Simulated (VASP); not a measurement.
# MoPt3 (Pm-3m) in VASP: a series of runs

The runs below take MoPt3 through single point, with r2SCAN.

Program: VASP 6.6.1. These are calculated values, not measurements. Logs are shortened: lines on timing, memory, paths and dates and some standing lists are left out, and cuts for length are marked.

### 1 The cell of the first run

Symmetry: Pm-3m, No. 221, cubic system. Conventional cell: a = 3.938 Å, b = 3.938 Å, c = 3.938 Å, α = 90.00°, β = 90.00°, γ = 90.00°. Mo (site symmetry m-3m) has 12 Pt at 2.78 Å within 3.7 Å. Pt (site symmetry 4/mmm) has 4 Mo at 2.78 Å and 8 Pt at 2.78 Å within 3.7 Å.

### 2 Single point, r2SCAN

Input file POSCAR:

```
MoPt3
1.0
    3.9383675987      0.0000000000      0.0000000000
    0.0000000000      3.9383675987      0.0000000000
    0.0000000000      0.0000000000      3.9383675987
Mo Pt
1 3
Direct
    0.0000000000      0.0000000000      0.0000000000
    0.5000000000      0.5000000000      0.0000000000
    0.5000000000      0.0000000000      0.5000000000
    0.0000000000      0.5000000000      0.5000000000
```

Input file INCAR.step1:

```
SYSTEM = MoPt3
ALGO     = Normal         ! electronic algorithm
EDIFF    = 1E-4           ! SCF threshold, eV
ENCUT    = 520            ! plane-wave cutoff, eV
GGA      = PE             ! functional
ISMEAR   = -1             ! smearing method
LASPH    = .True.         ! aspherical terms in the spheres
LCHARG   = .False.        ! write CHGCAR
LREAL    = .False.        ! projectors in reciprocal space
LWAVE    = .True.         ! write WAVECAR
NBANDS   = 30             ! bands
NELM     = 80             ! most SCF steps
PREC     = Accurate       ! precision mode
SIGMA    = 0.1            ! smearing width, eV
```

Input file INCAR.step2:

```
SYSTEM = MoPt3
ALGO     = Normal         ! electronic algorithm
EDIFF    = 1E-6           ! SCF threshold, eV
ENCUT    = 520            ! plane-wave cutoff, eV
ISIF     = 2              ! what is computed and relaxed
ISMEAR   = -1             ! smearing method
ISTART   = 1            
LASPH    = .True.         ! aspherical terms in the spheres
LCHARG   = .False.        ! write CHGCAR
LMIXTAU  = .True.       
LREAL    = .False.        ! projectors in reciprocal space
LWAVE    = .False.        ! write WAVECAR
METAGGA  = R2SCAN         ! meta-GGA
NBANDS   = 30             ! bands
NELM     = 80             ! most SCF steps
PREC     = Accurate       ! precision mode
SIGMA    = 0.1            ! smearing width, eV
```

Input file KPOINTS:

```
k-points
0
Gamma
  6 6 6
  0 0 0
```

Potentials or basis: VASP PAW PBE potentials, release 64 (Mo_sv, Pt).

On the command line:

```sh
> cat potpaw_PBE.64/Mo_sv/POTCAR potpaw_PBE.64/Pt/POTCAR > POTCAR
> cp INCAR.step1 INCAR
> mpirun -np 1 vasp_std > vasp.out
> cp INCAR.step2 INCAR
> mpirun -np 1 vasp_std > vasp.out
```

OUTCAR:

```text
SYSTEM = MoPt3
   EDIFF = 1E-6
   ENCUT = 520
   ISIF = 2
   ISMEAR = -1
   ISTART = 1
   LASPH = .True.
   LREAL = .False.
   METAGGA = R2SCAN
   NELM = 80
   PREC = Accurate

 ion  position               nearest neighbor table
   1  0.000  0.000  0.000-   2 2.78   3 2.78   4 2.78   3 2.78   4 2.78   2 2.78   4 2.78   4 2.78
                             2 2.78   3 2.78   3 2.78   2 2.78
   2  0.500  0.500  0.000-   1 2.78   3 2.78   4 2.78   3 2.78   4 2.78   1 2.78   3 2.78   3 2.78
                             1 2.78   4 2.78   4 2.78   1 2.78
   3  0.500  0.000  0.500-   1 2.78   2 2.78   4 2.78   1 2.78   2 2.78   2 2.78   4 2.78   2 2.78
                             1 2.78   4 2.78   1 2.78   4 2.78
   4  0.000  0.500  0.500-   1 2.78   2 2.78   3 2.78   1 2.78   2 2.78   1 2.78   3 2.78   1 2.78
                             2 2.78   3 2.78   2 2.78   3 2.78

  LATTYP: Found a simple cubic cell.
 ALAT       =     3.9383675987

  Lattice vectors:

 A1 = (   3.9383675987,   0.0000000000,   0.0000000000)
 A2 = (   0.0000000000,   3.9383675987,   0.0000000000)
 A3 = (   0.0000000000,   0.0000000000,   3.9383675987)

Analysis of symmetry for initial positions (statically):
=====================================================================
 Subroutine PRICEL returns:
 Original cell was already a primitive cell.

 Routine SETGRP: Setting up the symmetry group for a
 simple cubic supercell.

 Subroutine GETGRP returns: Found 48 space group operations
 (whereof 48 operations were pure point group operations)
 out of a pool of 48 trial point group operations.

The static configuration has the point symmetry O_h .

Analysis of symmetry for dynamics (positions and initial velocities):
=====================================================================
 Subroutine PRICEL returns:
 Original cell was already a primitive cell.

 Routine SETGRP: Setting up the symmetry group for a
 simple cubic supercell.

 Subroutine GETGRP returns: Found 48 space group operations
 (whereof 48 operations were pure point group operations)
 out of a pool of 48 trial point group operations.

The dynamic configuration has the point symmetry O_h .

 Subroutine INISYM returns: Found 48 space group operations
 (whereof 48 operations are pure point group operations),
 and found     1 'primitive' translations

----------------------------------------------------------------------------------------

                                     Primitive cell

  volume of cell :      61.0870

  direct lattice vectors                    reciprocal lattice vectors
     3.938367599  0.000000000  0.000000000     0.253912306  0.000000000  0.000000000
     0.000000000  3.938367599  0.000000000     0.000000000  0.253912306  0.000000000
     0.000000000  0.000000000  3.938367599     0.000000000  0.000000000  0.253912306

  length of vectors
     3.938367599  3.938367599  3.938367599     0.253912306  0.253912306  0.253912306

  position of ions in fractional coordinates (direct lattice)
     0.000000000  0.000000000  0.000000000
     0.500000000  0.500000000  0.000000000
     0.500000000  0.000000000  0.500000000
     0.000000000  0.500000000  0.500000000

  ion indices of the primitive-cell ions
   primitive index   ion index
                 1           1
                 2           2
                 3           3
                 4           4

----------------------------------------------------------------------------------------

 KPOINTS: k-points

Automatic generation of k-mesh.
 Grid dimensions read from file:
 generate k-points for:    6    6    6

 Generating k-lattice:

  Cartesian coordinates                     Fractional coordinates (reciprocal lattice)
     0.042318718  0.000000000  0.000000000     0.166666667  0.000000000  0.000000000
     0.000000000  0.042318718  0.000000000     0.000000000  0.166666667  0.000000000
     0.000000000  0.000000000  0.042318718     0.000000000  0.000000000  0.166666667

  Length of vectors
     0.042318718  0.042318718  0.042318718

  Shift w.r.t. Gamma in fractional coordinates (k-lattice)
     0.000000000  0.000000000  0.000000000

 Subroutine IBZKPT returns following result:
 ===========================================

 Found     20 irreducible k-points:

 Following reciprocal coordinates:
            Coordinates               Weight
  0.000000  0.000000  0.000000      1.000000
  0.166667  0.000000  0.000000      6.000000
  0.333333  0.000000  0.000000      6.000000
  0.500000  0.000000  0.000000      3.000000
  0.166667  0.166667  0.000000     12.000000
  0.333333  0.166667  0.000000     24.000000
[... 12 lines left out ...]
  0.500000  0.500000  0.333333      6.000000
  0.500000  0.500000  0.500000      1.000000
   k-points           NKPTS =     20   k-points in BZ     NKDIM =     20   number of bands    NBANDS=     30
   number of dos      NEDOS =    301   number of ions     NIONS =      4
   total plane-waves  NPLWV =  27000
   dimension x,y,z NGX =    30 NGY =   30 NGZ =   30
   dimension x,y,z NGXF=    60 NGYF=   60 NGZF=   60
   ions per type =               1   3
   NGX,Y,Z   is equivalent  to a cutoff of  12.66, 12.66, 12.66 a.u.
   NGXF,Y,Z  is equivalent  to a cutoff of  25.33, 25.33, 25.33 a.u.
 SYSTEM =  MoPt3
   PREC   = accura    normal or accurate (medium, high low for compatibility)
   ISTART =      1    job   : 0-new  1-cont  2-samecut
   ICHARG =      0    charge: 1-file 2-atom 10-const
   ISPIN  =      1    spin polarized calculation?
   LNONCOLLINEAR =      F non collinear calculations
   LSORBIT =      F    spin-orbit coupling
   LASPH  =      T    aspherical Exc in radial PAW
   ENCUT  =  520.0 eV  38.22 Ry    6.18 a.u.   7.32  7.32  7.32*2*pi/ulx,y,z
   NELM   =     80;   NELMIN=  2; NELMDL=  0     # of ELM steps
   EDIFF  = 0.1E-05   stopping-criterion for ELM
   LREAL  =      F    real-space projection
   EDIFFG = 0.1E-04   stopping-criterion for IOM
   NSW    =      0    number of steps for IOM
   IBRION =     -1    ionic relax: 0-MD 1-quasi-New 2-CG
   NFREE  =      0    steps in history (QN), initial steepest desc. (CG)
   ISIF   =      2    stress and relaxation
   ISYM   =      2    0-nonsym 1-usesym 2-fastsym
   POTIM  = 0.5000    time-step for ionic-motion
   TEBEG  =    0.0;   TEEND  =   0.0 temperature during run
   PSTRESS=    0.0 pullay stress
   NELECT =      44.0000    total number of electrons
   NUPDOWN=      -1.0000    fix difference up-down
   EMIN   =  10.00;   EMAX   =-10.00  energy-range for DOS
   EFERMI =   0.00;   METHOD = LEGACY
   ISMEAR =    -1;   SIGMA  =   0.10  broadening in eV -4-tet -1-fermi 0-gaus
   EFERMI_NEDOS =   21; number of points for ismear=-14 and -15
   IALGO  =     38    algorithm
   IMIX   =      4    mixing-type and parameters
     AMIX     =   0.40;   BMIX     =  1.00
     AMIX_MAG =   1.60;   BMIX_MAG =  1.00
  volume/ion in A,a.u.               =      15.27       103.06
  Fermi-wavevector in a.u.,A,eV,Ry     =   1.467493  2.773160 29.300646  2.153537
  Thomas-Fermi vector in A             =   2.583104
   LORBIT       =      0    0 simple, 1 ext, 2 COOP (PROOUT), +10 PAW based schemes
   METAGGA = R2SCAN    functional components
   LHFCALC =     F    Hartree Fock is set to
   AEXX    =    0.0000 exact exchange contribution
   IVDW    =     0    specifies the selected vdW correction
   LEPSILON=     F    determine dielectric tensor
   LRPA    =     F    only Hartree local field effects (RPA)
 non-spin polarized calculation
  energy-cutoff  :      520.00
  volume of cell :       61.09
 maximum number of plane-waves:      1662
 NGX is ok and might be reduce to    30
   NGX = 15   NGY = 15   NGZ = 15

 number of electron      44.0000010 magnetization

 Free energy of the ion-electron system (eV)
  ---------------------------------------------------
  ext. energy  EPLUGINS =         0.00000000
  ---------------------------------------------------
  free energy    TOTEN  =      -181.10057664 eV

  energy without entropy =     -180.89996298  energy(sigma->0) =     -181.00026981

 E-fermi :  11.8923     XC(G=0): -14.6330

 val. band max:       11.8847558821   @ k =   0.5000   0.0000   0.0000
 cond. band min:      11.9042015851   @ k =   0.5000   0.5000   0.1667
 fundamental gap:      0.0194457030
 Fermi energy:        11.8922709546

 k-point     1 :       0.0000    0.0000    0.0000
  band No.  band energies     occupation
      1     -51.7510      2.00000
      2     -25.0918      2.00000
      3     -25.0918      2.00000
      4     -25.0918      2.00000
      5       1.4311      2.00000
      6       4.3102      2.00000
[... 22 lines left out ...]
     29      21.0378      0.00000
     30      21.0378      0.00000

 k-point     2 :       0.1667    0.0000    0.0000
  band No.  band energies     occupation
      1     -51.7505      2.00000
      2     -25.1013      2.00000
      3     -25.0933      2.00000
      4     -25.0933      2.00000
      5       1.8168      2.00000
      6       4.4883      2.00000
[... 22 lines left out ...]
     29      19.8875      0.00000
     30      21.9760      0.00000

 k-point     3 :       0.3333    0.0000    0.0000
  band No.  band energies     occupation
      1     -51.7495      2.00000
      2     -25.1202      2.00000
      3     -25.0961      2.00000
      4     -25.0961      2.00000
      5       2.8712      2.00000
      6       4.7900      2.00000
[... 22 lines left out ...]
     29      18.8494      0.00000
     30      21.8585      0.00000

 k-point     4 :       0.5000    0.0000    0.0000
  band No.  band energies     occupation
      1     -51.7490      2.00000
      2     -25.1296      2.00000
      3     -25.0976      2.00000
      4     -25.0976      2.00000
      5       3.8798      2.00000
      6       4.6510      2.00000
[... 484 lines left out ...]
     29      17.9302      0.00000
     30      18.9301      0.00000

 k-point    19 :       0.5000    0.5000    0.3333
  band No.  band energies     occupation
      1     -51.7484      2.00000
      2     -25.1119      2.00000
      3     -25.1119      2.00000
      4     -25.1077      2.00000
      5       4.2585      2.00000
      6       4.2585      2.00000
[... 22 lines left out ...]
     29      18.8184      0.00000
     30      18.9702      0.00000

 k-point    20 :       0.5000    0.5000    0.5000
  band No.  band energies     occupation
      1     -51.7485      2.00000
      2     -25.1093      2.00000
      3     -25.1093      2.00000
      4     -25.1093      2.00000
      5       4.0156      2.00000
      6       4.0156      2.00000
[... 22 lines left out ...]
     29      18.3015      0.00000
     30      18.3015      0.00000

------------------------ aborting loop because EDIFF is reached ----------------------------------------

  FORCE on cell =-STRESS in cart. coord.  units (eV):
  Direction    XX          YY          ZZ          XY          YZ          ZX
  --------------------------------------------------------------------------------------
  -------------------------------------------------------------------------------------
  Total        0.2945156      0.2945156      0.2945156      0.0000000     -0.0000000      0.0000000
  in kB        7.7244962      7.7244962      7.7244962      0.0000000     -0.0000000      0.0000000
  external PRESSURE =       7.7244962 kB  Pullay stress =       0.0000000 kB

 VOLUME and BASIS-vectors are now :
 -----------------------------------------------------------------------------
  energy-cutoff  :      520.00
  volume of cell :       61.09
      direct lattice vectors                 reciprocal lattice vectors
     3.938367599  0.000000000  0.000000000     0.253912306  0.000000000  0.000000000
     0.000000000  3.938367599  0.000000000     0.000000000  0.253912306  0.000000000
     0.000000000  0.000000000  3.938367599     0.000000000  0.000000000  0.253912306

 POSITION                                       TOTAL-FORCE (eV/Angst)
 -----------------------------------------------------------------------------------
      0.00000      0.00000      0.00000         0.000000      0.000000      0.000000
      1.96918      1.96918      0.00000         0.000000      0.000000      0.000000
      1.96918      0.00000      1.96918         0.000000      0.000000      0.000000
      0.00000      1.96918      1.96918         0.000000      0.000000      0.000000
 -----------------------------------------------------------------------------------
    total drift:                                0.000000      0.000000     -0.000000

  FREE ENERGIE OF THE ION-ELECTRON SYSTEM (eV)
  ---------------------------------------------------
  free  energy   TOTEN  =      -181.1005766356 eV

  energy  without entropy=     -180.8999629813  energy(sigma->0) =     -181.00026981
```

It took 3.1 min on 1 thread of Intel Xeon 8259CL, shared host; peak memory 0.19 GiB.

Results:

* Free energy: -181.1006 eV
* Pressure: 0.8 GPa
* Band gap on the k mesh: zero (bands 22 and 23 overlap by 1.70 eV)

Caveat: the PAW data sets were made with another functional, which shifts forces and pressure a little; spin-orbit coupling is left out, which moves the levels of the heavy elements.

### 3 Single point, r2SCAN

This run uses another cell than the first one, of 15.76 Å³/atom.

Input file POSCAR:

```
MoPt3
1.0
    3.9795210000      0.0000000000      0.0000000000
    0.0000000000      3.9795210000      0.0000000000
    0.0000000000      0.0000000000      3.9795210000
Mo Pt
1 3
Direct
    0.0000000000      0.0000000000      0.0000000000
    0.5000000000      0.5000000000      0.0000000000
    0.5000000000      0.0000000000      0.5000000000
    0.0000000000      0.5000000000      0.5000000000
```

Input file INCAR.step1:

```
SYSTEM = MoPt3
PREC     = Accurate       ! precision mode
ENCUT    = 520            ! plane-wave cutoff, eV
ISMEAR   = -1             ! smearing method
SIGMA    = 0.1            ! smearing width, eV
LREAL    = .FALSE.        ! projectors in reciprocal space
LASPH    = .TRUE.         ! aspherical terms in the spheres
NELM     = 100            ! most SCF steps
NBANDS   = 30             ! bands
GGA      = PE             ! functional
ALGO     = Normal         ! electronic algorithm
EDIFF    = 1E-4           ! SCF threshold, eV
LWAVE    = .TRUE.         ! write WAVECAR
LCHARG   = .FALSE.        ! write CHGCAR
```

Input file INCAR.step2:

```
SYSTEM = MoPt3
PREC     = Accurate       ! precision mode
ENCUT    = 520            ! plane-wave cutoff, eV
EDIFF    = 1E-6           ! SCF threshold, eV
ISMEAR   = -1             ! smearing method
SIGMA    = 0.1            ! smearing width, eV
LREAL    = .FALSE.        ! projectors in reciprocal space
LASPH    = .TRUE.         ! aspherical terms in the spheres
NELM     = 100            ! most SCF steps
ALGO     = Normal         ! electronic algorithm
ISIF     = 2              ! what is computed and relaxed
LWAVE    = .FALSE.        ! write WAVECAR
LCHARG   = .FALSE.        ! write CHGCAR
METAGGA  = R2SCAN         ! meta-GGA
LMIXTAU  = .TRUE.       
NBANDS   = 30             ! bands
ISTART   = 1
```

Input file KPOINTS:

```
Automatic mesh
0
G
  6 6 6
  0 0 0
```

Potentials or basis: VASP PAW PBE potentials, release 64 (Mo_sv, Pt).

On the command line:

```sh
> cat potpaw_PBE.64/Mo_sv/POTCAR potpaw_PBE.64/Pt/POTCAR > POTCAR
> cp INCAR.step1 INCAR
> mpirun -np 1 vasp_std > vasp.out
> cp INCAR.step2 INCAR
> mpirun -np 1 vasp_std > vasp.out
```

Run time: 2.8 min. Hardware: 1 thread of Intel Xeon 8259CL, shared host; peak memory 0.19 GiB.

The run converged. Its results:

| Item | Value |
| --- | --- |
| Free energy | -181.0592 eV |
| Pressure | -7.5 GPa |
| Band gap on the k mesh | zero (bands 22 and 23 overlap by 1.57 eV) |

Levels at points of the mesh, in eV from the Fermi level:
```csv
k point,band 20,band 21,band 22,band 23,band 24,band 25
"(0.00, 0.00, 0.00)",-0.11,1.23,1.23,1.79,1.79,1.79
"(0.50, 0.00, 0.00)",-1.51,-0.86,-0.86,-0.11,0.01,0.42
"(0.50, 0.50, 0.00)",-2.43,-2.25,-0.34,-0.34,-0.20,1.36
"(0.50, 0.50, 0.50)",-0.60,-0.34,-0.34,-0.34,0.97,0.97
```

Caveat: the cell stands under tension; the PAW data sets were made with another functional, which shifts forces and pressure a little; spin-orbit coupling is left out, which moves the levels of the heavy elements.
